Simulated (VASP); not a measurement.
Write the native input for VASP 6.6.1 that does the following.

* Task: single point
* Functional: PBEsol
* Potentials or basis: VASP PAW PBE potentials, release 64 (Rh_GW, K_sv_GW, O_GW)
* Cutoff: 550 eV
* k mesh: 7 × 7 × 7
* Occupations: gaussian, width 0.05 eV
* Spin: no spin polarisation
* Further INCAR settings: ALGO = Fast; EDIFF = 1e-07; NBANDS = 26

The structure of KRhO3 lies in POSCAR:

```
KRhO3
3.9916
    0.999994237900      0.000000000000      0.000000000000
    0.000000000000      0.999994237900      0.000000000000
    0.000000000000      0.000000000000      0.999994237900
Rh K O
1 1 3
Direct
    0.5000000000      0.5000000000      0.5000000000
    0.0000000000      0.0000000000      0.0000000000
    0.0000000000      0.5000000000      0.5000000000
    0.5000000000      0.0000000000      0.5000000000
    0.5000000000      0.5000000000      0.0000000000
```

The cell comes from a database or a generator and needn't be the stable form of this composition.

One way to write it, as run:

INCAR

```
SYSTEM = KRhO3
ALGO = Fast
EDIFF = 1E-7
ENCUT = 550
GGA = PS
ISIF = 2
ISMEAR = 0
LASPH = .TRUE.
LCHARG = .FALSE.
LREAL = .FALSE.
LWAVE = .FALSE.
NBANDS = 26
NELM = 100
PREC = Accurate
SIGMA = 0.05
```

KPOINTS

```
k-points
0
G
  7 7 7
  0 0 0
```

Potentials or basis: VASP PAW PBE potentials, release 64 (Rh_GW, K_sv_GW, O_GW).

Launch:

```sh
$ cat potpaw_PBE.64/Rh_GW/POTCAR potpaw_PBE.64/K_sv_GW/POTCAR potpaw_PBE.64/O_GW/POTCAR > POTCAR
$ mpirun -np 1 vasp_std > vasp.out
```

It gave:

```yaml
Pressure: -10.3 GPa
Band_gap_on_the_k_mesh: none (metal or under the smearing width)
```

Caveat: the PAW data sets were made with another functional, which shifts forces and pressure a little.

Wall time 42 s on 1 thread of Intel(R) Xeon(R) Platinum 8488C (Sapphire Rapids), with other jobs on the host, peak memory 0.21 GiB.
